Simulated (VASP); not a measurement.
# YF3 (Pnma) in VASP: a series of runs

Runs on YF3. Level: PBEsol. Tasks: single point.

Everything below comes from runs of VASP 6.6.1. Logs are shortened: lines on timing, memory, paths and dates and some standing lists are left out, and cuts for length are marked.

## Step 1: The cell of the first run

It takes space group Pnma (No. 62, orthorhombic). Conventional cell: a = 6.188 Å, b = 6.577 Å, c = 4.092 Å, α = 90.00°, β = 90.00°, γ = 90.00°. Y (site symmetry m) has 9 F at 2.19 to 2.29 Å within 2.9 Å. F (site symmetry m) has 3 Y at 2.21 to 2.29 Å and 10 F at 2.48 to 2.82 Å within 2.9 Å. F (site symmetry 1) has 3 Y at 2.19 to 2.23 Å and 9 F at 2.42 to 2.82 Å within 2.9 Å.

## Step 2: Single point, PBEsol (10.41 Å³/atom)

File INCAR:

```
PREC = Accurate
ENCUT = 520
EDIFF = 1E-7
ISMEAR = 0
SIGMA = 0.02
LREAL = Auto
LASPH = T
NELM = 80
ALGO = Normal
ISIF = 2
LWAVE = F
LCHARG = F
GGA = PS
NBANDS = 78
```

File KPOINTS:

```
Automatic mesh
0
Gamma
  4 4 6
```

File POSCAR:

```
YF3
1.0
    6.1880170104      0.0000000000      0.0000000000
    0.0000000000      6.5765918275      0.0000000000
    0.0000000000      0.0000000000      4.0919903248
Y F
4 12
Direct
    0.3700711462      0.2500000000      0.0647789793
    0.1299288538      0.7500000000      0.5647789793
    0.8700711462      0.2500000000      0.4352210207
    0.6299288538      0.7500000000      0.9352210207
    0.5199427302      0.2500000000      0.5752992719
    0.9800572698      0.7500000000      0.0752992719
    0.0199427302      0.2500000000      0.9247007281
    0.4800572698      0.7500000000      0.4247007281
    0.1712239954      0.0647684299      0.4015186065
    0.3287760046      0.9352315701      0.9015186065
    0.6712239954      0.4352315701      0.0984813935
    0.8287760046      0.5647684299      0.5984813935
    0.8287760046      0.9352315701      0.5984813935
    0.6712239954      0.0647684299      0.0984813935
    0.3287760046      0.5647684299      0.9015186065
    0.1712239954      0.4352315701      0.4015186065
```

Potentials or basis: VASP PAW PBE potentials, release 64 (Y_sv, F).

Command:

```sh
cat potpaw_PBE.64/Y_sv/POTCAR potpaw_PBE.64/F/POTCAR > POTCAR
mpirun -np 1 vasp_std > vasp.out
```

OUTCAR:

```text
PREC = Accurate
   ENCUT = 520
   EDIFF = 1E-7
   ISMEAR = 0
   LREAL = Auto
   LASPH = T
   NELM = 80
   ISIF = 2
   GGA = PS

 ion  position               nearest neighbor table
   1  0.370  0.250  0.065-  10 2.19  15 2.19   5 2.21   9 2.21  16 2.21  11 2.23  14 2.23   7 2.24
                             5 2.29   3 3.45   3 3.45   4 3.70   4 3.70   3 4.03   3 4.03   2 4.15
   2  0.130  0.750  0.565-   9 2.19  16 2.19   6 2.21  15 2.21  10 2.21  12 2.23  13 2.23   8 2.24
                             6 2.29   4 3.45   4 3.45   3 3.70   3 3.70   4 4.03   4 4.03   1 4.15
   3  0.870  0.250  0.435-  12 2.19  13 2.19   7 2.21  11 2.21  14 2.21   9 2.23  16 2.23   5 2.24
                             7 2.29   1 3.45   1 3.45   2 3.70   2 3.70   1 4.03   1 4.03   4 4.15
   4  0.630  0.750  0.935-  11 2.19  14 2.19   8 2.21  13 2.21  12 2.21  10 2.23  15 2.23   6 2.24
                             8 2.29   2 3.45   2 3.45   1 3.70   1 3.70   2 4.03   2 4.03   3 4.15
   5  0.520  0.250  0.575-   1 2.21   3 2.24   1 2.29
   6  0.980  0.750  0.075-   2 2.21   4 2.24   2 2.29
   7  0.020  0.250  0.925-   3 2.21   1 2.24   3 2.29
   8  0.480  0.750  0.425-   4 2.21   2 2.24   4 2.29
   9  0.171  0.065  0.402-   2 2.19   1 2.21   3 2.23
  10  0.329  0.935  0.902-   1 2.19   2 2.21   4 2.23
  11  0.671  0.435  0.098-   4 2.19   3 2.21   1 2.23
  12  0.829  0.565  0.598-   3 2.19   4 2.21   2 2.23
  13  0.829  0.935  0.598-   3 2.19   4 2.21   2 2.23
  14  0.671  0.065  0.098-   4 2.19   3 2.21   1 2.23
  15  0.329  0.565  0.902-   1 2.19   2 2.21   4 2.23
  16  0.171  0.435  0.402-   2 2.19   1 2.21   3 2.23

  LATTYP: Found a simple orthorhombic cell.
 ALAT       =     4.0919903248
 B/A-ratio  =     1.5122266964
 C/A-ratio  =     1.6071865536

  Lattice vectors:

 A1 = (   0.0000000000,   0.0000000000,   4.0919903248)
 A2 = (   6.1880170104,   0.0000000000,   0.0000000000)
 A3 = (   0.0000000000,   6.5765918275,   0.0000000000)

Analysis of symmetry for initial positions (statically):
=====================================================================
 Subroutine PRICEL returns:
 Original cell was already a primitive cell.

 Routine SETGRP: Setting up the symmetry group for a
 simple orthorhombic supercell.

 Subroutine GETGRP returns: Found  8 space group operations
 (whereof  2 operations were pure point group operations)
 out of a pool of  8 trial point group operations.

The static configuration has the point symmetry S_2 .
 The point group associated with its full space group is D_2h.

Analysis of symmetry for dynamics (positions and initial velocities):
=====================================================================
 Subroutine PRICEL returns:
 Original cell was already a primitive cell.

 Routine SETGRP: Setting up the symmetry group for a
 simple orthorhombic supercell.

 Subroutine GETGRP returns: Found  8 space group operations
 (whereof  2 operations were pure point group operations)
 out of a pool of  8 trial point group operations.

The dynamic configuration has the point symmetry S_2 .
 The point group associated with its full space group is D_2h.

 Subroutine INISYM returns: Found  8 space group operations
 (whereof  2 operations are pure point group operations),
 and found     1 'primitive' translations

----------------------------------------------------------------------------------------

                                     Primitive cell

  volume of cell :     166.5279

  direct lattice vectors                    reciprocal lattice vectors
     6.188017010  0.000000000  0.000000000     0.161602659  0.000000000  0.000000000
     0.000000000  6.576591827  0.000000000     0.000000000  0.152054442  0.000000000
     0.000000000  0.000000000  4.091990325     0.000000000  0.000000000  0.244379854

  length of vectors
     6.188017010  6.576591827  4.091990325     0.161602659  0.152054442  0.244379854

  position of ions in fractional coordinates (direct lattice)
     0.370071146  0.250000000  0.064778979
     0.129928854  0.750000000  0.564778979
     0.870071146  0.250000000  0.435221021
     0.629928854  0.750000000  0.935221021
     0.519942730  0.250000000  0.575299272
     0.980057270  0.750000000  0.075299272
[... 8 lines left out ...]
     0.328776005  0.564768430  0.901518606
     0.171223995  0.435231570  0.401518606

  ion indices of the primitive-cell ions
   primitive index   ion index
                 1           1
                 2           2
                 3           3
                 4           4
                 5           5
                 6           6
[... 8 lines left out ...]
                15          15
                16          16

----------------------------------------------------------------------------------------

 KPOINTS: Automatic mesh

Automatic generation of k-mesh.
 Grid dimensions read from file:
 generate k-points for:    4    4    6

 Generating k-lattice:

  Cartesian coordinates                     Fractional coordinates (reciprocal lattice)
     0.040400665  0.000000000  0.000000000     0.250000000  0.000000000  0.000000000
     0.000000000  0.038013610  0.000000000     0.000000000  0.250000000  0.000000000
     0.000000000  0.000000000  0.040729976     0.000000000  0.000000000  0.166666667

  Length of vectors
     0.040400665  0.038013610  0.040729976

  Shift w.r.t. Gamma in fractional coordinates (k-lattice)
     0.000000000  0.000000000  0.000000000

 Subroutine IBZKPT returns following result:
 ===========================================

 Found     36 irreducible k-points:

 Following reciprocal coordinates:
            Coordinates               Weight
  0.000000  0.000000  0.000000      1.000000
  0.250000  0.000000  0.000000      2.000000
  0.500000  0.000000  0.000000      1.000000
  0.000000  0.250000  0.000000      2.000000
  0.250000  0.250000  0.000000      4.000000
  0.500000  0.250000  0.000000      2.000000
[... 16 lines left out ...]
  0.250000  0.250000  0.333333      8.000000
  0.500000  0.250000  0.333333      4.000000
 [... further k-points ...]
   k-points           NKPTS =     36   k-points in BZ     NKDIM =     36   number of bands    NBANDS=     78
   number of dos      NEDOS =    301   number of ions     NIONS =     16
   total plane-waves  NPLWV =  72000
   dimension x,y,z NGX =    48 NGY =   50 NGZ =   30
   dimension x,y,z NGXF=    96 NGYF=  100 NGZF=   60
   ions per type =               4  12
   NGX,Y,Z   is equivalent  to a cutoff of  12.90, 12.64, 12.19 a.u.
   NGXF,Y,Z  is equivalent  to a cutoff of  25.79, 25.28, 24.38 a.u.
 SYSTEM =  unknown system
   PREC   = accura    normal or accurate (medium, high low for compatibility)
   ISTART =      0    job   : 0-new  1-cont  2-samecut
   ICHARG =      2    charge: 1-file 2-atom 10-const
   ISPIN  =      1    spin polarized calculation?
   LNONCOLLINEAR =      F non collinear calculations
   LSORBIT =      F    spin-orbit coupling
   LASPH  =      T    aspherical Exc in radial PAW
   ENCUT  =  520.0 eV  38.22 Ry    6.18 a.u.  11.51 12.23  7.61*2*pi/ulx,y,z
   NELM   =     80;   NELMIN=  2; NELMDL= -5     # of ELM steps
   EDIFF  = 0.1E-06   stopping-criterion for ELM
   LREAL  =      T    real-space projection
   EDIFFG = 0.1E-05   stopping-criterion for IOM
   NSW    =      0    number of steps for IOM
   IBRION =     -1    ionic relax: 0-MD 1-quasi-New 2-CG
   NFREE  =      0    steps in history (QN), initial steepest desc. (CG)
   ISIF   =      2    stress and relaxation
   ISYM   =      2    0-nonsym 1-usesym 2-fastsym
   POTIM  = 0.5000    time-step for ionic-motion
   TEBEG  =    0.0;   TEEND  =   0.0 temperature during run
   PSTRESS=    0.0 pullay stress
   NELECT =     128.0000    total number of electrons
   NUPDOWN=      -1.0000    fix difference up-down
   EMIN   =  10.00;   EMAX   =-10.00  energy-range for DOS
   EFERMI =   0.00;   METHOD = LEGACY
   ISMEAR =     0;   SIGMA  =   0.02  broadening in eV -4-tet -1-fermi 0-gaus
   EFERMI_NEDOS =   21; number of points for ismear=-14 and -15
   IALGO  =     38    algorithm
   IMIX   =      4    mixing-type and parameters
     AMIX     =   0.40;   BMIX     =  1.00
     AMIX_MAG =   1.60;   BMIX_MAG =  1.00
  volume/ion in A,a.u.               =      10.41        70.24
  Fermi-wavevector in a.u.,A,eV,Ry     =   1.499624  2.833879 30.597779  2.248873
  Thomas-Fermi vector in A             =   2.611230
   LORBIT       =      0    0 simple, 1 ext, 2 COOP (PROOUT), +10 PAW based schemes
   GGA     = PS    functional components
   LHFCALC =     F    Hartree Fock is set to
   AEXX    =    0.0000 exact exchange contribution
   IVDW    =     0    specifies the selected vdW correction
   LEPSILON=     F    determine dielectric tensor
   LRPA    =     F    only Hartree local field effects (RPA)
 non-spin polarized calculation
 Gauss-broadening in eV      SIGMA  =   0.02
  energy-cutoff  :      520.00
  volume of cell :      166.53
 maximum number of plane-waves:      4524
 NGX is ok and might be reduce to    48
   NGX = 23   NGY = 25   NGZ = 15

 number of electron     127.9999944 magnetization

 Free energy of the ion-electron system (eV)
  ---------------------------------------------------
  ext. energy  EPLUGINS =         0.00000000
  ---------------------------------------------------
  free energy    TOTEN  =      -116.00691794 eV

  energy without entropy =     -116.00691794  energy(sigma->0) =     -116.00691794

 E-fermi :   0.6876     XC(G=0): -11.6456

 val. band max:        0.5304130013   @ k =   0.0000   0.0000   0.0000
 cond. band min:       9.0399715679   @ k =   0.0000   0.0000   0.5000
 fundamental gap:      8.5095585665
 Fermi energy:         0.6876431302

 k-point     1 :       0.0000    0.0000    0.0000
  band No.  band energies     occupation
      1     -37.4537      2.00000
      2     -37.3927      2.00000
      3     -37.3476      2.00000
      4     -37.3348      2.00000
      5     -21.4913      2.00000
      6     -21.3340      2.00000
[... 68 lines left out ...]
     75      10.5155      0.00000
     76      10.7475      0.00000
[... 1815 lines left out ...]
     75      10.8406      0.00000
     76      10.8406      0.00000

 [... further k-points ...]

 [bands above 76 left out]

------------------------ aborting loop because EDIFF is reached ----------------------------------------

  FORCE on cell =-STRESS in cart. coord.  units (eV):
  Direction    XX          YY          ZZ          XY          YZ          ZX
  --------------------------------------------------------------------------------------
  -------------------------------------------------------------------------------------
  Total       21.8393525     21.6265239     21.6606287      0.0000000      0.0000000      0.0000000
  in kB      210.1180468    208.0704070    208.3985313      0.0000000      0.0000000      0.0000000
  external PRESSURE =     208.8623284 kB  Pullay stress =       0.0000000 kB

 VOLUME and BASIS-vectors are now :
 -----------------------------------------------------------------------------
  energy-cutoff  :      520.00
  volume of cell :      166.53
      direct lattice vectors                 reciprocal lattice vectors
     6.188017010  0.000000000  0.000000000     0.161602659  0.000000000  0.000000000
     0.000000000  6.576591827  0.000000000     0.000000000  0.152054442  0.000000000
     0.000000000  0.000000000  4.091990325     0.000000000  0.000000000  0.244379854

 POSITION                                       TOTAL-FORCE (eV/Angst)
 -----------------------------------------------------------------------------------
      2.29001      1.64415      0.26507        -0.000462     -0.000000     -0.008764
      0.80400      4.93244      2.31107         0.000462     -0.000000     -0.008764
      5.38402      1.64415      1.78092        -0.000462     -0.000000      0.008764
      3.89801      4.93244      3.82692         0.000462     -0.000000      0.008764
      3.21741      1.64415      2.35412        -0.003730     -0.000000     -0.001815
      6.06461      4.93244      0.30812         0.003730     -0.000000     -0.001815
[... 8 lines left out ...]
      2.03447      3.71425      3.68901        -0.007152     -0.004312      0.000618
      1.05954      2.86234      1.64301         0.007152      0.004312      0.000618
 -----------------------------------------------------------------------------------
    total drift:                                0.000000     -0.000000     -0.000000

  FREE ENERGIE OF THE ION-ELECTRON SYSTEM (eV)
  ---------------------------------------------------
  free  energy   TOTEN  =      -116.0069179418 eV

  energy  without entropy=     -116.0069179418  energy(sigma->0) =     -116.00691794
```

Wall time 7.5 min (1 thread of Intel Xeon 6975P-C (Granite Rapids), shared host); peak memory 0.43 GiB.

What came out:

| Quantity | Value |
| --- | --- |
| Free energy | -116.0069 eV |
| Pressure | 20.9 GPa |
| Largest force | 0.009 eV/Å |
| Band gap on the k mesh | 8.51 eV (least direct gap 8.59 eV) |

Forces on the atoms (eV/Å):
```
Y    0.000  0.000 -0.009
Y    0.000  0.000 -0.009
Y    0.000  0.000  0.009
Y    0.000  0.000  0.009
F   -0.004  0.000 -0.002
F    0.004  0.000 -0.002
F   -0.004  0.000  0.002
F    0.004  0.000  0.002
F    0.007 -0.004  0.001
F   -0.007  0.004  0.001
F    0.007  0.004 -0.001
F   -0.007 -0.004 -0.001
F   -0.007  0.004 -0.001
F    0.007 -0.004 -0.001
F   -0.007 -0.004  0.001
F    0.007  0.004  0.001
```

Stress tensor (GPa, compression positive):
```
21.01  0.00  0.00
 0.00 20.81  0.00
 0.00  0.00 20.84
```

Caveat: the cell stands under pressure; the PAW data sets were made with another functional, which shifts forces and pressure a little. A k mesh can miss the band edges.

## Step 3: Single point, PBEsol (10.76 Å³/atom)

This run uses another cell than the first one, of 10.76 Å³/atom.

File INCAR:

```
SYSTEM = YF3
PREC = Accurate
ENCUT = 520
EDIFF = 1E-6
ISMEAR = 0
SIGMA = 0.02
LREAL = Auto
LASPH = .TRUE.
NELM = 80
ALGO = Normal
ISIF = 2
LWAVE = .FALSE.
LCHARG = .FALSE.
GGA = PS
NBANDS = 78
```

File KPOINTS:

```
Automatic mesh
0
G
  4 4 6
  0 0 0
```

File POSCAR:

```
YF3
1.0
    6.2372089076      0.0000000000      0.0000000000
    0.0000000000      6.6431732793      0.0000000000
    0.0000000000      0.0000000000      4.1560411080
Y F
4 12
Direct
    0.3701448817      0.2500000000      0.0655437496
    0.1298551183      0.7500000000      0.5655437496
    0.8701448817      0.2500000000      0.4344562504
    0.6298551183      0.7500000000      0.9344562504
    0.5200926536      0.2500000000      0.5780373281
    0.9799073464      0.7500000000      0.0780373281
    0.0200926536      0.2500000000      0.9219626719
    0.4799073464      0.7500000000      0.4219626719
    0.1695467935      0.0639211195      0.3954142781
    0.3304532065      0.9360788805      0.8954142781
    0.6695467935      0.4360788805      0.1045857219
    0.8304532065      0.5639211195      0.6045857219
    0.8304532065      0.9360788805      0.6045857219
    0.6695467935      0.0639211195      0.1045857219
    0.3304532065      0.5639211195      0.8954142781
    0.1695467935      0.4360788805      0.3954142781
```

Potentials or basis: VASP PAW PBE potentials, release 64 (Y_sv, F).

Command:

```sh
cat potpaw_PBE.64/Y_sv/POTCAR potpaw_PBE.64/F/POTCAR > POTCAR
mpirun -np 1 vasp_std > vasp.out
```

It took 7.6 min on 1 thread of Intel Xeon 6975P-C (Granite Rapids), shared host; peak memory 0.45 GiB.

The run converged. Its results:

```yaml
Free_energy: -116.6405 eV
Pressure: 14.1 GPa
Largest_force: 0.008 eV/Å
Band_gap_on_the_k_mesh: 8.36 eV (least direct gap 8.40 eV)
```

Forces in eV/Å, atoms in the order of the input:
```
Y   -0.002  0.000 -0.008
Y    0.002  0.000 -0.008
Y   -0.002  0.000  0.008
Y    0.002  0.000  0.008
F   -0.006  0.000 -0.002
F    0.006  0.000 -0.002
F   -0.006  0.000  0.002
F    0.006  0.000  0.002
F    0.005 -0.003  0.003
F   -0.005  0.003  0.003
F    0.005  0.003 -0.003
F   -0.005 -0.003 -0.003
F   -0.005  0.003 -0.003
F    0.005 -0.003 -0.003
F   -0.005 -0.003  0.003
F    0.005  0.003  0.003
```

Stress tensor (GPa, compression positive):
```
14.23  0.00  0.00
 0.00 14.03  0.00
 0.00  0.00 14.04
```

Levels at points of the mesh, in eV from the valence-band top:
```tsv
k point	band 61	band 62	band 63	band 64	band 65	band 66	band 67	band 68
(0.00, 0.00, 0.00)	-0.22	-0.15	-0.05	0.00	8.57	8.67	8.89	9.13
(0.50, 0.00, 0.00)	-0.15	-0.15	-0.07	-0.07	8.77	8.77	8.95	8.95
(0.00, 0.50, 0.00)	-0.17	-0.17	-0.14	-0.14	8.64	8.64	8.88	8.88
(0.50, 0.50, 0.00)	-0.13	-0.13	-0.13	-0.13	8.88	8.88	8.88	8.88
(0.00, 0.00, 0.50)	-0.35	-0.35	-0.04	-0.04	8.36	8.36	8.89	8.89
(0.50, 0.00, 0.50)	-0.51	-0.51	-0.10	-0.10	8.42	8.42	8.99	8.99
(0.00, 0.50, 0.50)	-0.42	-0.42	-0.11	-0.11	8.60	8.60	8.68	8.68
(0.50, 0.50, 0.50)	-0.26	-0.26	-0.26	-0.26	8.77	8.77	8.77	8.77
```

Caveat: the cell stands under pressure; the PAW data sets were made with another functional, which shifts forces and pressure a little. A k mesh can miss the band edges.

(Continued in part 2 of 2.)
